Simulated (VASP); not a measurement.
# MgAl2C2 (P-3m1) in VASP: a series of runs

The runs below take MgAl2C2 through single point, relaxation of cell and atoms, with PBEsol.

Everything below comes from runs of VASP 6.6.1. Logs are shortened: lines on timing, memory, paths and dates and some standing lists are left out, and cuts for length are marked.

**1. The cell of the first run**

It takes space group P-3m1 (No. 164, trigonal). The conventional cell has a = 3.375 Å, b = 3.375 Å, c = 5.774 Å, α = 90.00°, β = 90.00°, γ = 120.00°. Within 3.4 Å of Mg (site symmetry -3m) lie 6 C at 2.49 Å and 6 Al at 2.81 Å and 6 Mg at 3.38 Å. Al (site symmetry 3m) has 4 C at 2.00 to 2.20 Å and 3 Al at 2.61 Å and 3 Mg at 2.81 Å within 2.9 Å. Within 2.7 Å of C (site symmetry 3m) lie 4 Al at 2.00 to 2.20 Å and 3 Mg at 2.49 Å.

**2. Single point, PBEsol**

File INCAR:

```
PREC = Accurate
ENCUT = 520
EDIFF = 1E-7
ISMEAR = 0
SIGMA = 0.02
LREAL = F
LASPH = T
NELM = 100
ALGO = Normal
ISIF = 2
LWAVE = F
LCHARG = F
GGA = PS
NBANDS = 16
```

File KPOINTS:

```
Automatic mesh
0
Gamma
  15 15 8
```

File POSCAR:

```
MgAl2C2
1.0
    3.3753443201      0.0000000000      0.0000000000
   -1.6876721600      2.9231339278      0.0000000000
    0.0000000000      0.0000000000      5.7740691224
Mg Al C
1 2 2
Direct
    0.0000000000      0.0000000000      0.0000000000
    0.3333333333      0.6666666667      0.3499716652
    0.6666666667      0.3333333333      0.6500283348
    0.3333333333      0.6666666667      0.7306885448
    0.6666666667      0.3333333333      0.2693114552
```

Potentials or basis: VASP PAW PBE potentials, release 64 (Mg, Al, C).

Launch:

```console
$ cat potpaw_PBE.64/Mg/POTCAR potpaw_PBE.64/Al/POTCAR potpaw_PBE.64/C/POTCAR > POTCAR
$ mpirun -np 1 vasp_std > vasp.out
```

OUTCAR:

```text
PREC = Accurate
   ENCUT = 520
   EDIFF = 1E-7
   ISMEAR = 0
   LREAL = F
   LASPH = T
   NELM = 100
   ISIF = 2
   GGA = PS

 ion  position               nearest neighbor table
   1  0.000  0.000  0.000-   4 2.49   5 2.49   5 2.49   4 2.49   5 2.49   4 2.49   2 2.81   3 2.81
                             2 2.81   3 2.81   3 2.81   2 2.81
   2  0.333  0.667  0.350-   5 2.00   5 2.00   5 2.00   4 2.20   3 2.61   3 2.61   3 2.61   1 2.81
                             1 2.81   1 2.81
   3  0.667  0.333  0.650-   4 2.00   4 2.00   4 2.00   5 2.20   2 2.61   2 2.61   2 2.61   1 2.81
                             1 2.81   1 2.81
   4  0.333  0.667  0.731-   3 2.00   3 2.00   3 2.00   2 2.20   1 2.49   1 2.49   1 2.49
   5  0.667  0.333  0.269-   2 2.00   2 2.00   2 2.00   3 2.20   1 2.49   1 2.49   1 2.49

  LATTYP: Found a hexagonal cell.
 ALAT       =     3.3753443201
 C/A-ratio  =     1.7106607726

  Lattice vectors:

 A1 = (   3.3753443201,   0.0000000000,   0.0000000000)
 A2 = (  -1.6876721600,   2.9231339278,   0.0000000000)
 A3 = (   0.0000000000,   0.0000000000,   5.7740691224)

Analysis of symmetry for initial positions (statically):
=====================================================================
 Subroutine PRICEL returns:
 Original cell was already a primitive cell.

 Routine SETGRP: Setting up the symmetry group for a
 hexagonal supercell.

 Subroutine GETGRP returns: Found 12 space group operations
 (whereof 12 operations were pure point group operations)
 out of a pool of 24 trial point group operations.

The static configuration has the point symmetry D_3d.

Analysis of symmetry for dynamics (positions and initial velocities):
=====================================================================
 Subroutine PRICEL returns:
 Original cell was already a primitive cell.

 Routine SETGRP: Setting up the symmetry group for a
 hexagonal supercell.

 Subroutine GETGRP returns: Found 12 space group operations
 (whereof 12 operations were pure point group operations)
 out of a pool of 24 trial point group operations.

The dynamic configuration has the point symmetry D_3d.

 Subroutine INISYM returns: Found 12 space group operations
 (whereof 12 operations are pure point group operations),
 and found     1 'primitive' translations

----------------------------------------------------------------------------------------

                                     Primitive cell

  volume of cell :      56.9703

  direct lattice vectors                    reciprocal lattice vectors
     3.375344320  0.000000000  0.000000000     0.296266071  0.171049296  0.000000000
    -1.687672160  2.923133928  0.000000000     0.000000000  0.342098592  0.000000000
     0.000000000  0.000000000  5.774069122     0.000000000  0.000000000  0.173188090

  length of vectors
     3.375344320  3.375344320  5.774069122     0.342098592  0.342098592  0.173188090

  position of ions in fractional coordinates (direct lattice)
     0.000000000  0.000000000  0.000000000
     0.333333333  0.666666667  0.349971665
     0.666666667  0.333333333  0.650028335
     0.333333333  0.666666667  0.730688545
     0.666666667  0.333333333  0.269311455

  ion indices of the primitive-cell ions
   primitive index   ion index
                 1           1
                 2           2
                 3           3
                 4           4
                 5           5

----------------------------------------------------------------------------------------

 KPOINTS: Automatic mesh

Automatic generation of k-mesh.
 Grid dimensions read from file:
 generate k-points for:   15   15    8

 Generating k-lattice:

  Cartesian coordinates                     Fractional coordinates (reciprocal lattice)
     0.019751071  0.011403286  0.000000000     0.066666667  0.000000000  0.000000000
     0.000000000  0.022806573  0.000000000     0.000000000  0.066666667  0.000000000
     0.000000000  0.000000000  0.021648511     0.000000000  0.000000000  0.125000000

  Length of vectors
     0.022806573  0.022806573  0.021648511

  Shift w.r.t. Gamma in fractional coordinates (k-lattice)
     0.000000000  0.000000000  0.000000000

 Subroutine IBZKPT returns following result:
 ===========================================

 Found    192 irreducible k-points:

 Following reciprocal coordinates:
            Coordinates               Weight
  0.000000  0.000000  0.000000      1.000000
  0.066667  0.000000  0.000000      6.000000
  0.133333  0.000000  0.000000      6.000000
  0.200000 -0.000000  0.000000      6.000000
  0.266667  0.000000  0.000000      6.000000
  0.333333  0.000000  0.000000      6.000000
[... 16 lines left out ...]
  0.333333  0.200000  0.000000     12.000000
  0.400000  0.200000  0.000000      6.000000
 [... further k-points ...]
   k-points           NKPTS =    192   k-points in BZ     NKDIM =    192   number of bands    NBANDS=     16
   number of dos      NEDOS =    301   number of ions     NIONS =      5
   total plane-waves  NPLWV =  37632
   dimension x,y,z NGX =    28 NGY =   28 NGZ =   48
   dimension x,y,z NGXF=    56 NGYF=   56 NGZF=   96
   ions per type =               1   2   2
   NGX,Y,Z   is equivalent  to a cutoff of  13.79, 13.79, 13.82 a.u.
   NGXF,Y,Z  is equivalent  to a cutoff of  27.58, 27.58, 27.64 a.u.
 SYSTEM =  unknown system
   PREC   = accura    normal or accurate (medium, high low for compatibility)
   ISTART =      0    job   : 0-new  1-cont  2-samecut
   ICHARG =      2    charge: 1-file 2-atom 10-const
   ISPIN  =      1    spin polarized calculation?
   LNONCOLLINEAR =      F non collinear calculations
   LSORBIT =      F    spin-orbit coupling
   LASPH  =      T    aspherical Exc in radial PAW
   ENCUT  =  520.0 eV  38.22 Ry    6.18 a.u.   6.28  6.28 10.74*2*pi/ulx,y,z
   NELM   =    100;   NELMIN=  2; NELMDL= -5     # of ELM steps
   EDIFF  = 0.1E-06   stopping-criterion for ELM
   LREAL  =      F    real-space projection
   EDIFFG = 0.1E-05   stopping-criterion for IOM
   NSW    =      0    number of steps for IOM
   IBRION =     -1    ionic relax: 0-MD 1-quasi-New 2-CG
   NFREE  =      0    steps in history (QN), initial steepest desc. (CG)
   ISIF   =      2    stress and relaxation
   ISYM   =      2    0-nonsym 1-usesym 2-fastsym
   POTIM  = 0.5000    time-step for ionic-motion
   TEBEG  =    0.0;   TEEND  =   0.0 temperature during run
   PSTRESS=    0.0 pullay stress
   NELECT =      16.0000    total number of electrons
   NUPDOWN=      -1.0000    fix difference up-down
   EMIN   =  10.00;   EMAX   =-10.00  energy-range for DOS
   EFERMI =   0.00;   METHOD = LEGACY
   ISMEAR =     0;   SIGMA  =   0.02  broadening in eV -4-tet -1-fermi 0-gaus
   EFERMI_NEDOS =   21; number of points for ismear=-14 and -15
   IALGO  =     38    algorithm
   IMIX   =      4    mixing-type and parameters
     AMIX     =   0.40;   BMIX     =  1.00
     AMIX_MAG =   1.60;   BMIX_MAG =  1.00
  volume/ion in A,a.u.               =      11.39        76.89
  Fermi-wavevector in a.u.,A,eV,Ry     =   1.072092  2.025959 15.638270  1.149380
  Thomas-Fermi vector in A             =   2.207851
   LORBIT       =      0    0 simple, 1 ext, 2 COOP (PROOUT), +10 PAW based schemes
   GGA     = PS    functional components
   LHFCALC =     F    Hartree Fock is set to
   AEXX    =    0.0000 exact exchange contribution
   IVDW    =     0    specifies the selected vdW correction
   LEPSILON=     F    determine dielectric tensor
   LRPA    =     F    only Hartree local field effects (RPA)
 non-spin polarized calculation
 Gauss-broadening in eV      SIGMA  =   0.02
  energy-cutoff  :      520.00
  volume of cell :       56.97
 maximum number of plane-waves:      1557
 NGX is ok and might be reduce to    28
   NGX = 13   NGY = 13   NGZ = 21

 number of electron      16.0000000 magnetization

 Free energy of the ion-electron system (eV)
  ---------------------------------------------------
  ext. energy  EPLUGINS =         0.00000000
  ---------------------------------------------------
  free energy    TOTEN  =       -29.61178115 eV

  energy without entropy =      -29.61178115  energy(sigma->0) =      -29.61178115

 E-fermi :   6.8042     XC(G=0): -10.8815

 val. band max:        6.7182493917   @ k =   0.0667   0.0667   0.0000
 cond. band min:       8.4026991657   @ k =   0.0000   0.4667   0.3750
 fundamental gap:      1.6844497740
 Fermi energy:         6.8042079880

 k-point     1 :       0.0000    0.0000    0.0000
  band No.  band energies     occupation
      1      -6.5866      2.00000
      2      -4.0046      2.00000
      3       0.1976      2.00000
      4       5.6204      2.00000
      5       5.6204      2.00000
      6       6.4954      2.00000
[... 8 lines left out ...]
     15      14.6550      0.00000
     16      15.7243      0.00000

 k-point     2 :       0.0667    0.0000    0.0000
  band No.  band energies     occupation
      1      -6.5242      2.00000
      2      -3.9577      2.00000
      3       0.2636      2.00000
      4       5.1825      2.00000
      5       5.5184      2.00000
      6       6.2133      2.00000
[... 8 lines left out ...]
     15      14.7949      0.00000
     16      15.2977      0.00000

 k-point     3 :       0.1333    0.0000    0.0000
  band No.  band energies     occupation
      1      -6.3389      2.00000
      2      -3.8212      2.00000
      3       0.4603      2.00000
      4       4.2870      2.00000
      5       5.2660      2.00000
      6       5.5034      2.00000
[... 8 lines left out ...]
     15      14.9001      0.00000
     16      14.9337      0.00000
[... 362 lines left out ...]
 k-point    23 :       0.3333    0.2000    0.0000
  band No.  band energies     occupation
      1      -4.0216      2.00000
      2      -2.9763      2.00000
      3       0.9408      2.00000
      4       1.8362      2.00000
      5       2.7130      2.00000
      6       3.0769      2.00000
[... 8 lines left out ...]
     15      15.5501      0.00000
     16      17.2103      0.00000

 k-point    24 :       0.4000    0.2000    0.0000
  band No.  band energies     occupation
      1      -3.7478      2.00000
      2      -3.0866      2.00000
      3       0.7959      2.00000
      4       1.8814      2.00000
      5       2.4619      2.00000
      6       3.3925      2.00000
[... 8 lines left out ...]
     15      15.6270      0.00000
     16      17.4375      0.00000

 [... further k-points ...]

------------------------ aborting loop because EDIFF is reached ----------------------------------------

  FORCE on cell =-STRESS in cart. coord.  units (eV):
  Direction    XX          YY          ZZ          XY          YZ          ZX
  --------------------------------------------------------------------------------------
  -------------------------------------------------------------------------------------
  Total        0.0160163      0.0160163     -0.0355585      0.0000000      0.0000000     -0.0000000
  in kB        0.4504270      0.4504270     -1.0000127      0.0000000      0.0000000     -0.0000000
  external PRESSURE =      -0.0330529 kB  Pullay stress =       0.0000000 kB

 VOLUME and BASIS-vectors are now :
 -----------------------------------------------------------------------------
  energy-cutoff  :      520.00
  volume of cell :       56.97
      direct lattice vectors                 reciprocal lattice vectors
     3.375344320  0.000000000  0.000000000     0.296266071  0.171049296  0.000000000
    -1.687672160  2.923133928  0.000000000     0.000000000  0.342098592  0.000000000
     0.000000000  0.000000000  5.774069122     0.000000000  0.000000000  0.173188090

 POSITION                                       TOTAL-FORCE (eV/Angst)
 -----------------------------------------------------------------------------------
      0.00000      0.00000      0.00000        -0.000000      0.000000      0.000000
     -0.00000      1.94876      2.02076         0.000000      0.000000     -0.000561
      1.68767      0.97438      3.75331        -0.000000     -0.000000      0.000561
     -0.00000      1.94876      4.21905         0.000000      0.000000      0.009959
      1.68767      0.97438      1.55502        -0.000000     -0.000000     -0.009959
 -----------------------------------------------------------------------------------
    total drift:                               -0.000000      0.000000      0.000000

  FREE ENERGIE OF THE ION-ELECTRON SYSTEM (eV)
  ---------------------------------------------------
  free  energy   TOTEN  =       -29.6117811462 eV

  energy  without entropy=      -29.6117811462  energy(sigma->0) =      -29.61178115
```

Run time: 1.8 min. Hardware: 1 thread of AMD EPYC 9R45 (Zen 5), shared host; peak memory 0.29 GiB.

What came out:

* Free energy: -29.6118 eV
* Pressure: 0.0 GPa
* Largest force: 0.010 eV/Å
* Band gap on the k mesh: 1.68 eV (least direct gap 2.94 eV)

Forces in eV/Å, atoms in the order of the input:
```
Mg   0.000  0.000  0.000
Al   0.000  0.000 -0.001
Al   0.000  0.000  0.001
C    0.000  0.000  0.010
C    0.000  0.000 -0.010
```

Caveat: the PAW data sets were made with another functional, which shifts forces and pressure a little. A k mesh can miss the band edges.

**3. Relaxation of cell and atoms, PBEsol**

File INCAR:

```
ALGO = Normal ; EDIFF = 1E-6
EDIFFG = -0.002 ; ENCUT = 600
GGA = PS ; IBRION = 2
ISIF = 3 ; ISMEAR = 0
LASPH = True ; LCHARG = False
LREAL = False ; LWAVE = False
NELM = 100 ; NSW = 100
PREC = Accurate ; SIGMA = 0.02
```

File KPOINTS:

```
k-points
0
Gamma
  15 15 8
```

File POSCAR:

```
MgAl2C2
1.0
    3.3763427515      0.0000000000      0.0000000000
   -1.6881713757      2.9239985947      0.0000000000
    0.0000000000      0.0000000000      5.7690546143
Mg Al C
1 2 2
Direct
    0.0000000000      0.0000000000      0.0000000000
    0.3333333333      0.6666666667      0.3501623255
    0.6666666667      0.3333333333      0.6498376745
    0.3333333333      0.6666666667      0.7308552669
    0.6666666667      0.3333333333      0.2691447331
```

Potentials or basis: VASP PAW PBE potentials, release 64 (Mg, Al, C).

Launch:

```console
$ cat potpaw_PBE.64/Mg/POTCAR potpaw_PBE.64/Al/POTCAR potpaw_PBE.64/C/POTCAR > POTCAR
$ mpirun -np 1 vasp_std > vasp.out
```

Run time: 3.3 min. Hardware: 1 thread of AMD EPYC 9R45 (Zen 5), shared host; peak memory 0.31 GiB.

Results (log left out):

```
Free energy                           : -29.6134 eV
Relaxed volume                        : 11.38 Å³/atom
Relaxed cell                          : a = 3.375 Å, b = 3.375 Å, c = 5.769 Å, α = 90.00°, β = 90.00°, γ = 120.00°
Space group after relaxing (to 0.1 Å) : P-3m1 (No. 164)
Energy gained by relaxing             : 0.0 meV/atom
Ionic steps                           : 10
Pressure after relaxing               : 0.0 GPa
Band gap on the k mesh                : 1.68 eV (least direct gap 2.94 eV)
```

Final structure:
```yaml
crystal:
  lattice:
    - [3.37523, 0.00000, 0.00000]
    - [-1.68762, 2.92304, 0.00000]
    - [0.00000, 0.00000, 5.76933]
  atoms:
    - { symbol: Mg, position: [0.00000, 0.00000, 0.00000] }
    - { symbol: Al, position: [0.33333, 0.66667, 0.34991] }
    - { symbol: Al, position: [0.66667, 0.33333, 0.65009] }
    - { symbol: C, position: [0.33333, 0.66667, 0.73088] }
    - { symbol: C, position: [0.66667, 0.33333, 0.26912] }
```

Levels at points of the mesh, in eV from the valence-band top:
| k point | band 5 | band 6 | band 7 | band 8 | band 9 | band 10 | band 11 | band 12 |
| --- | --- | --- | --- | --- | --- | --- | --- | --- |
| (0.00, 0.00, 0.00) | -1.10 | -0.22 | -0.21 | -0.21 | 3.36 | 4.51 | 6.61 | 6.61 |
| (0.00, 0.00, 0.50) | -0.93 | -0.93 | -0.43 | -0.43 | 4.39 | 5.33 | 6.53 | 6.53 |

Caveat: the PAW data sets were made with another functional, which shifts forces and pressure a little. A hybrid or GW would open this gap; PBEsol tends to underestimate it.

**4. Single point, PBEsol**

This run uses another cell than the first one, of 11.49 Å³/atom.

File INCAR:

```
SYSTEM = MgAl2C2
  ALGO = Normal
  EDIFF = 1E-6
  ENCUT = 520
  GGA = PS
  ISIF = 2
  ISMEAR = 0
  LASPH = .TRUE.
  LCHARG = .FALSE.
  LREAL = .FALSE.
  LWAVE = .FALSE.
  NBANDS = 16
  NELM = 100
  PREC = Accurate
  SIGMA = 0.1
```

File KPOINTS:

```
k-points
0
G
  6 6 4
  0 0 0
```

File POSCAR:

```
MgAl2C2
1.0
    3.3770000000      0.0000000000      0.0000000000
   -1.6885000000      2.9245677886      0.0000000000
    0.0000000000      0.0000000000      5.8170000000
Mg Al C
1 2 2
Direct
    0.0000000000      0.0000000000      0.0000000000
    0.3333333333      0.6666666667      0.3773000000
    0.6666666667      0.3333333333      0.6227000000
    0.3333333333      0.6666666667      0.7346000000
    0.6666666667      0.3333333333      0.2654000000
```

Launch:

```console
$ cat potpaw_PBE.64/Mg/POTCAR potpaw_PBE.64/Al/POTCAR potpaw_PBE.64/C/POTCAR > POTCAR
$ mpirun -np 1 vasp_std > vasp.out
```

Run time: 14 s. Hardware: 1 thread of AMD EPYC 9R45 (Zen 5), shared host; peak memory 0.16 GiB.

The run converged. Its results:

- Free energy: -29.1157 eV
- Pressure: 0.6 GPa
- Largest force: 3.058 eV/Å
- Band gap on the k mesh: 1.58 eV (least direct gap 2.53 eV)

Forces on the atoms (eV/Å):
```
Mg   0.000  0.000  0.000
Al   0.000  0.000 -3.058
Al   0.000  0.000  3.058
C    0.000  0.000 -0.831
C    0.000  0.000  0.831
```

Stress tensor (GPa, compression positive):
```
 1.59  0.00  0.00
 0.00  1.59  0.00
 0.00  0.00 -1.48
```

Levels at points of the mesh, in eV from the valence-band top:
```
           k point  band 6  band 7  band 8  band 9  band 10  band 11
(0.00, 0.00, 0.00)   -0.53    0.00    0.00    3.32     4.63     6.58
(0.50, 0.00, 0.00)   -2.54   -2.25   -0.79    1.78     4.63     4.70
(0.00, 0.00, 0.50)   -0.84   -0.19   -0.19    4.33     5.31     6.45
(0.50, 0.00, 0.50)   -1.95   -1.71   -1.13    1.63     3.74     4.36
```

Caveat: the PAW data sets were made with another functional, which shifts forces and pressure a little. A k mesh can miss the band edges.

**5. The runs side by side**

```csv
task,cell,k mesh,cutoff (eV),smearing,gap on the mesh (eV),pressure (GPa),largest force (eV/Å)
single point,"a = 3.375, b = 3.375, c = 5.774 Å, angles 90.0, 90.0, 120.0°, 5 atoms, atomic positions A",15 × 15 × 8,520,gaussian 0.02 eV,1.68,0.0,0.01
relaxation of cell and atoms,"relaxed from a = 3.376, b = 3.376, c = 5.769 Å, angles 90.0, 90.0, 120.0°, 5 atoms, atomic positions B",15 × 15 × 8,600,gaussian 0.02 eV,1.68,0.0,-
single point,"a = 3.377, b = 3.377, c = 5.817 Å, angles 90.0, 90.0, 120.0°, 5 atoms, atomic positions C",6 × 6 × 4,520,gaussian 0.1 eV,1.58,0.6,3.06
```

Alike in all rows: level PBEsol; potentials or basis VASP PAW PBE potentials, release 64 (Mg, Al, C); no spin polarisation.

Caveats: the PAW data sets were made with another functional, which shifts forces and pressure a little.

Total energies depend on the potentials used, so only differences within one code and one set of settings carry meaning.
